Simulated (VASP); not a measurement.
**AlAs: input slips in a band-gap run and what they do**

Some runs for the gap of AlAs get a fault in the input on purpose. Which of them show, and how? The starting structure is a measured crystal structure from the Crystallography Open Database. Cell and atoms stay as given unless a step says otherwise.

Calculated with VASP 6.6.1; Kohn-Sham DFT with plane waves and PAW; LDA.

**1. The structure**

It takes space group F-43m (No. 216, cubic). Conventional cell: a = 5.661 Å, b = 5.661 Å, c = 5.661 Å, α = 90.00°, β = 90.00°, γ = 90.00°. Nearest to As lie 4 Al at 2.45 Å. Al has 4 As at 2.45 Å nearest. Farther neighbours are not listed.

As a file:

```xyz
2
Lattice="0.0000 2.8304 2.8304 2.8304 0.0000 2.8304 2.8304 2.8304 0.0000" Properties=species:S:1:pos:R:3 pbc="T T T"
As    4.2456    4.2456    4.2456
Al    0.0000    0.0000    0.0000
```

**2. Reference bands**

Input file INCAR:

```
SYSTEM = AlAs
PREC = Accurate
ENCUT = 350
EDIFF = 1E-06
NELM = 100
ISMEAR = 0
SIGMA = 0.03
LREAL = .FALSE.
ALGO = Normal
GGA = CA
NBANDS = 16
LORBIT = 11
LWAVE = .FALSE.
LCHARG = .FALSE.
KPAR = 4
```

Input file POSCAR:

```
AlAs
1.0
    0.0000000000      2.8304000000      2.8304000000
    2.8304000000      0.0000000000      2.8304000000
    2.8304000000      2.8304000000      0.0000000000
As Al
1 1
Direct
    0.7500000000      0.7500000000      0.7500000000
    0.0000000000      0.0000000000      0.0000000000
```

Input file KPOINTS:

```
Automatic mesh
0
Gamma
6 6 6
0 0 0
```

Input file KPOINTS_OPT:

```
Line mode
10
Line-mode
Reciprocal
  0.00000000   0.00000000   0.00000000 GAMMA
  0.50000000   0.00000000   0.50000000 X

  0.50000000   0.00000000   0.50000000 X
  0.50000000   0.25000000   0.75000000 W

  0.50000000   0.25000000   0.75000000 W
  0.37500000   0.37500000   0.75000000 K

  0.37500000   0.37500000   0.75000000 K
  0.00000000   0.00000000   0.00000000 GAMMA

  0.00000000   0.00000000   0.00000000 GAMMA
  0.50000000   0.50000000   0.50000000 L

  0.50000000   0.50000000   0.50000000 L
  0.62500000   0.25000000   0.62500000 U

  0.62500000   0.25000000   0.62500000 U
  0.50000000   0.25000000   0.75000000 W

  0.50000000   0.25000000   0.75000000 W
  0.50000000   0.50000000   0.50000000 L

  0.50000000   0.50000000   0.50000000 L
  0.37500000   0.37500000   0.75000000 K

  0.62500000   0.25000000   0.62500000 U
  0.50000000   0.00000000   0.50000000 X
```

PAW data sets: As and Al (LDA family, release 64).

Command:

```console
$ mpirun -np 4 vasp_std
```

Output:

```text
[banner, memory and clock lines left out]
running    4 mpi-ranks, on    1 nodes
 distrk:  each k-point on    1 cores,    4 groups
 distr:  one band on    1 cores,    1 groups

 POSCAR found type information on POSCAR AsAl
 POSCAR found :  2 types and       2 ions
 LDA part: xc-table for (Slater(with rela. corr.)+CA(PZ))
 , standard interpolation
 POSCAR, INCAR and KPOINTS ok, starting setup
 FFT: planning ... GRIDC
 FFT: planning ... GRID_SOFT
 FFT: planning ... GRID
 WAVECAR not read
 entering main loop
       N       E                     dE             d eps       ncg     rms          rms(c)
DAV:   1     0.875887851382E+01    0.87589E+01   -0.22026E+03   528   0.266E+02
DAV:   2    -0.101233153113E+02   -0.18882E+02   -0.18191E+02   712   0.650E+01
DAV:   3    -0.108161220183E+02   -0.69281E+00   -0.69223E+00   648   0.111E+01
DAV:   4    -0.108199284849E+02   -0.38065E-02   -0.38064E-02   672   0.101E+00
DAV:   5    -0.108199727921E+02   -0.44307E-04   -0.44307E-04   664   0.102E-01    0.338E+00
DAV:   6    -0.105609628848E+02    0.25901E+00   -0.34646E-01   632   0.159E+00    0.193E+00
DAV:   7    -0.105036610777E+02    0.57302E-01   -0.16413E-01   648   0.117E+00    0.649E-01
DAV:   8    -0.105001678544E+02    0.34932E-02   -0.11118E-02   608   0.382E-01    0.742E-02
DAV:   9    -0.105001457149E+02    0.22140E-04   -0.57945E-04   624   0.934E-02    0.510E-02
DAV:  10    -0.105001545462E+02   -0.88313E-05   -0.26017E-05   680   0.189E-02    0.266E-02
DAV:  11    -0.105001573869E+02   -0.28407E-05   -0.16924E-05   640   0.125E-02    0.976E-03
DAV:  12    -0.105001568389E+02    0.54805E-06   -0.11379E-06   432   0.393E-03
   1 F= -.10500157E+02 E0= -.10500157E+02  d E =-.128757E-28
 Start KPOINTS_OPT (optional k-point list driver)
k-point batch [1-16\100]
       N       E                     dE             ncg
DAV:   1     0.215078460170E+03   -0.23454E+04      520
DAV:   2    -0.745476088133E+02   -0.28963E+03      680
DAV:   3    -0.851360276959E+02   -0.10588E+02      648
DAV:   4    -0.851934017460E+02   -0.57374E-01      704
DAV:   5    -0.851940831647E+02   -0.68142E-03      656
DAV:   6    -0.851940953592E+02   -0.12195E-04      736
DAV:   7    -0.851940955794E+02   -0.22015E-06      528
[...]
k-point batch [97-100\100]
       N       E                     dE             ncg
DAV:   1     0.289387092026E+04   -0.93897E+03      128
DAV:   2     0.282111989336E+04   -0.72751E+02      184
DAV:   3     0.281878169956E+04   -0.23382E+01      152
DAV:   4     0.281876828187E+04   -0.13418E-01      184
DAV:   5     0.281876809202E+04   -0.18985E-03      168
DAV:   6     0.281876808826E+04   -0.37521E-05      176
DAV:   7     0.281876808818E+04   -0.78670E-07      176
```

It took 7 s on 4 MPI ranks of AMD EPYC 7R43, shared host; peak memory 0.4 GiB; 26 s of CPU time.

Lines that name or quote the potential files are left out of all logs, and their timing lines are given in words.

Parts of OUTCAR (step 2):

```text
ion  position               nearest neighbor table
   1  0.750  0.750  0.750-   2 2.45   2 2.45   2 2.45   2 2.45
   2  0.000  0.000  0.000-   1 2.45   1 2.45   1 2.45   1 2.45

  LATTYP: Found a face centered cubic cell.
 ALAT       =     5.6608000000

 Subroutine GETGRP returns: Found 24 space group operations
 (whereof 24 operations were pure point group operations)

The static configuration has the point symmetry T_d .

 Found     16 irreducible k-points:

   k-points           NKPTS =     16   k-points in BZ     NKDIM =     16   number of bands    NBANDS=     16

   dimension x,y,z NGX =    24 NGY =   24 NGZ =   24
   dimension x,y,z NGXF=    48 NGYF=   48 NGZF=   48

   ENCUT  =  350.0 eV  25.72 Ry    5.07 a.u.   6.11  6.11  6.11*2*pi/ulx,y,z

   NELECT =       8.0000    total number of electrons

 k-points in reciprocal lattice and weights: Automatic mesh
   0.00000000  0.00000000  0.00000000       0.005
   0.16666667  0.00000000  0.00000000       0.037
   0.33333333  0.00000000  0.00000000       0.037
   0.50000000  0.00000000  0.00000000       0.019
   0.16666667  0.16666667  0.00000000       0.028
   0.33333333  0.16666667  0.00000000       0.111
   0.50000000  0.16666667  0.00000000       0.111
  -0.33333333  0.16666667  0.00000000       0.111
  -0.16666667  0.16666667  0.00000000       0.056
[...]
-0.33333333  0.33333333  0.16666667       0.111
  -0.33333333  0.50000000  0.16666667       0.056

 average (electrostatic) potential at core
       1 -52.9918       2 -74.3816

 E-fermi :   4.0172

 k-point     1 :       0.0000    0.0000    0.0000
  band No.  band energies     occupation
      1      -8.1068      2.00000
      2       3.7884      2.00000
      3       3.7884      2.00000
      4       3.7884      2.00000
      5       5.6690      0.00000
      6       8.0294      0.00000
      7       8.0294      0.00000
      8       8.0294      0.00000
      9      12.4099      0.00000
    ...

 k-point     2 :       0.1667    0.0000    0.0000
  band No.  band energies     occupation
      1      -7.8392      2.00000
      2       1.6593      2.00000
      3       3.5245      2.00000
      4       3.5245      2.00000
      5       6.4880      0.00000
      6       8.4641      0.00000
      7       8.4641      0.00000
      8       8.8837      0.00000
      9      12.0024      0.00000
    ...

 k-point     3 :       0.3333    0.0000    0.0000
  band No.  band energies     occupation
      1      -7.1620      2.00000
      2      -0.7349      2.00000
      3       3.1241      2.00000
      4       3.1241      2.00000
      5       6.0350      0.00000
      6       8.6015      0.00000
      7       8.6015      0.00000
      8      11.1424      0.00000
      9      12.7981      0.00000
    ...

  Total       -0.2558163     -0.2558163     -0.2558163      0.0000000      0.0000000     -0.0000000
  in kB       -9.0378544     -9.0378544     -9.0378544      0.0000000      0.0000000     -0.0000000
  external PRESSURE =      -9.0378544 kB  Pullay stress =       0.0000000 kB

  energy-cutoff  :      350.00
  volume of cell :       45.35
      direct lattice vectors                 reciprocal lattice vectors
     0.000000000  2.830400000  2.830400000    -0.176653477  0.176653477  0.176653477
     2.830400000  0.000000000  2.830400000     0.176653477 -0.176653477  0.176653477
     2.830400000  2.830400000  0.000000000     0.176653477  0.176653477 -0.176653477

 POSITION                                       TOTAL-FORCE (eV/Angst)
 -----------------------------------------------------------------------------------
      4.24560      4.24560      4.24560         0.000000      0.000000      0.000000
      0.00000      0.00000      0.00000        -0.000000     -0.000000     -0.000000
 -----------------------------------------------------------------------------------
    total drift:                               -0.000000     -0.000000     -0.000000

  FREE ENERGIE OF THE ION-ELECTRON SYSTEM (eV)
  ---------------------------------------------------
  free  energy   TOTEN  =       -10.5001568389 eV

  energy  without entropy=      -10.5001568389  energy(sigma->0) =      -10.50015684

 total charge
# of ion       s       p       d       tot
------------------------------------------
    1        1.201   1.692   0.024   2.917
    2        0.410   0.376   0.000   0.786
--------------------------------------------------
tot          1.611   2.068   0.024   3.703

[... 3 further parts left out ...]
```

Spin-orbit coupling is off here; it would split degenerate levels.

The reference gap is 1.333 eV.

**3. Bands with a cutoff far too low**

A slip made on purpose: a cutoff far too low. Against step 2 the input has ENCUT = 110 (also changed: NELM).

Edit INCAR of step 2 so:

```diff
@@ -2,5 +2,5 @@
 PREC = Accurate
-ENCUT = 350
+ENCUT = 110
 EDIFF = 1E-06
-NELM = 100
+NELM = 60
 ISMEAR = 0
```

POSCAR is that of step 2.

KPOINTS is that of step 2.

KPOINTS_OPT is that of step 2.

Command:

```console
$ mpirun -np 4 vasp_std
```

Output:

```text
[... set-up lines as in an earlier step ...]
 entering main loop
       N       E                     dE             d eps       ncg     rms          rms(c)
DAV:   1    -0.203833204834E+01   -0.20383E+01   -0.12738E+03   576   0.117E+02
DAV:   2    -0.106439434709E+02   -0.86056E+01   -0.83879E+01   720   0.356E+01
DAV:   3    -0.107835618374E+02   -0.13962E+00   -0.13959E+00   552   0.413E+00
DAV:   4    -0.107837251087E+02   -0.16327E-03   -0.16327E-03   712   0.159E-01
[...]
DAV:   9    -0.104871653553E+02   -0.13019E-04   -0.37277E-04   560   0.686E-02    0.461E-02
DAV:  10    -0.104871745703E+02   -0.92150E-05   -0.14348E-05   664   0.122E-02    0.109E-02
DAV:  11    -0.104871750663E+02   -0.49606E-06   -0.50549E-06   624   0.697E-03
   1 F= -.10487175E+02 E0= -.10487175E+02  d E =-.173031E-20
 Start KPOINTS_OPT (optional k-point list driver)
k-point batch [1-16\100]
       N       E                     dE             ncg
DAV:   1     0.713055318801E+02   -0.13882E+04      568
DAV:   2    -0.792885972118E+02   -0.15059E+03      680
DAV:   3    -0.819560545269E+02   -0.26675E+01      584
DAV:   4    -0.819590560210E+02   -0.30015E-02      728
DAV:   5    -0.819590600016E+02   -0.39806E-05      544
DAV:   6    -0.819590600137E+02   -0.12182E-07      624
[...]
k-point batch [97-100\100]
       N       E                     dE             ncg
DAV:   1     0.161240114638E+04   -0.49518E+03      144
DAV:   2     0.157221485009E+04   -0.40186E+02      168
DAV:   3     0.157150870162E+04   -0.70615E+00      160
DAV:   4     0.157150771570E+04   -0.98592E-03      160
DAV:   5     0.157150771424E+04   -0.14607E-05      160
DAV:   6     0.157150771423E+04   -0.26705E-08      160
```

Run time: 2.4 s. Hardware: 4 MPI ranks; peak memory 0.29 GiB.

Parts of OUTCAR (step 3):

```text
  Total       -1.1198299     -1.1198299     -1.1198299      0.0000000      0.0000000     -0.0000000
  in kB      -39.5629988    -39.5629988    -39.5629988      0.0000000      0.0000000     -0.0000000
  external PRESSURE =     -39.5629988 kB  Pullay stress =       0.0000000 kB

 POSITION                                       TOTAL-FORCE (eV/Angst)
 -----------------------------------------------------------------------------------
      4.24560      4.24560      4.24560        -0.000000     -0.000000     -0.000000
      0.00000      0.00000      0.00000         0.000000      0.000000      0.000000
 -----------------------------------------------------------------------------------
    total drift:                                0.000000      0.000000      0.000000

  FREE ENERGIE OF THE ION-ELECTRON SYSTEM (eV)
  ---------------------------------------------------
  free  energy   TOTEN  =       -10.4871750663 eV

  energy  without entropy=      -10.4871750663  energy(sigma->0) =      -10.48717507

[... 1 part as in an earlier step ...]

[... 2 further parts left out ...]
[key lines of the parts left out:]
E-fermi :   4.0913
```

With a cutoff far too low the gap is 1.242 eV, -0.091 eV from the reference.

**4. Bands with a k mesh far too coarse and no band path**

A slip made on purpose: a k mesh far too coarse and no band path. Against step 2 the input has a 3×3×3 mesh and no band path (also changed: NELM, NBANDS, KPAR and NCORE).

Input file INCAR:

```
SYSTEM = AlAs
PREC = Accurate
ENCUT = 350
EDIFF = 1E-06
NELM = 60
ISMEAR = 0
SIGMA = 0.03
LREAL = .FALSE.
ALGO = Normal
GGA = CA
NBANDS = 10
LORBIT = 11
LWAVE = .FALSE.
LCHARG = .FALSE.
KPAR = 2
NCORE = 2
```

POSCAR is that of step 3.

Input file KPOINTS:

```
Automatic mesh
0
Gamma
3 3 3
0 0 0
```

Command:

```console
$ mpirun -np 4 vasp_std
```

Output:

```text
[banner, memory and clock lines left out]
running    4 mpi-ranks, on    1 nodes
[...]
LDA part: xc-table for (Slater(with rela. corr.)+CA(PZ))
 , standard interpolation
 POSCAR, INCAR and KPOINTS ok, starting setup
[...]
entering main loop
       N       E                     dE             d eps       ncg     rms          rms(c)
DAV:   1     0.129863912096E+02    0.12986E+02   -0.25820E+03    80   0.427E+02
DAV:   2    -0.940327438419E+01   -0.22390E+02   -0.21943E+02   126   0.855E+01
DAV:   3    -0.104643636905E+02   -0.10611E+01   -0.10597E+01    86   0.178E+01
DAV:   4    -0.104726689904E+02   -0.83053E-02   -0.83051E-02   106   0.206E+00
[...]
DAV:  10    -0.100619935392E+02   -0.26162E-04   -0.40873E-05    82   0.356E-02    0.121E-02
DAV:  11    -0.100619954172E+02   -0.18781E-05   -0.31740E-06    98   0.964E-03    0.670E-03
DAV:  12    -0.100619950267E+02    0.39047E-06   -0.21028E-06    54   0.584E-03
   1 F= -.10061995E+02 E0= -.10061995E+02  d E =-.358737E-17
```

It took 1.4 s on 4 MPI ranks; peak memory 0.31 GiB.

Parts of OUTCAR (step 4):

```text
  Total        0.0472820      0.0472820      0.0472820      0.0000000      0.0000000     -0.0000000
  in kB        1.6704486      1.6704486      1.6704486      0.0000000      0.0000000     -0.0000000
  external PRESSURE =       1.6704486 kB  Pullay stress =       0.0000000 kB

 POSITION                                       TOTAL-FORCE (eV/Angst)
 -----------------------------------------------------------------------------------
      4.24560      4.24560      4.24560        -0.000000     -0.000000      0.000000
      0.00000      0.00000      0.00000         0.000000      0.000000     -0.000000
 -----------------------------------------------------------------------------------
    total drift:                               -0.000000     -0.000000     -0.000000

  FREE ENERGIE OF THE ION-ELECTRON SYSTEM (eV)
  ---------------------------------------------------
  free  energy   TOTEN  =       -10.0619950267 eV

  energy  without entropy=      -10.0619950267  energy(sigma->0) =      -10.06199503

[... 1 part as in an earlier step ...]

[... 2 further parts left out ...]
[key lines of the parts left out:]
E-fermi :   4.0733
```

With a k mesh far too coarse and no band path the gap is 1.802 eV, +0.469 eV from the reference, read on the mesh alone.

**5. Bands with a hybrid's name typed into the meta-GGA tag**

A slip made on purpose: a hybrid's name typed into the meta-GGA tag. Against step 2 the input has METAGGA = HSE06 and no GGA (also changed: NELM).

Input file INCAR:

```
SYSTEM = AlAs
PREC = Accurate
ENCUT = 350
EDIFF = 1E-06
NELM = 60
ISMEAR = 0
SIGMA = 0.03
LREAL = .FALSE.
ALGO = Normal
NBANDS = 16
LORBIT = 11
LWAVE = .FALSE.
LCHARG = .FALSE.
KPAR = 4
METAGGA = HSE06
```

POSCAR is that of step 4.

Input file KPOINTS:

```
Automatic mesh
0
Gamma
6 6 6
0 0 0
```

KPOINTS_OPT is that of step 3.

Command:

```console
$ mpirun -np 4 vasp_std
```

Output:

```text
[banner, memory and clock lines left out]
running    4 mpi-ranks, on    1 nodes
[...]
|                                                                             |
|     EEEEEEE  RRRRRR   RRRRRR   OOOOOOO  RRRRRR      ###     ###     ###     |
|     E        R     R  R     R  O     O  R     R     ###     ###     ###     |
|     E        R     R  R     R  O     O  R     R     ###     ###     ###     |
|     EEEEE    RRRRRR   RRRRRR   O     O  RRRRRR       #       #       #      |
|     E        R   R    R   R    O     O  R   R                               |
|     E        R    R   R    R   O     O  R    R      ###     ###     ###     |
|     EEEEEEE  R     R  R     R  OOOOOOO  R     R     ###     ###     ###     |
|                                                                             |
|     Error: One of the selected functionals does not exist.                  |
|                                                                             |
|       ---->  I REFUSE TO CONTINUE WITH THIS SICK JOB ... BYE!!! <----       |
|                                                                             |

1
1
1
1
```

It took 3.8 s on 4 MPI ranks.

VASP stopped with this message: “Error: One of the selected functionals does not exist”.

(Part 1 of 2 ends here.)

[Lines on the potential files, build, host, timing and source positions are cut from VASP's logs without a mark.]

[Logs are printed without paths, hosts, clocks, repeated set-up lines and the standing remarks that a program may print on its own settings, such as how far it seeks lower states.]

[Hosts, paths, dates, database ids (printed as entryN), source tags and the programs' standing remarks are cut or masked in the printed files.]
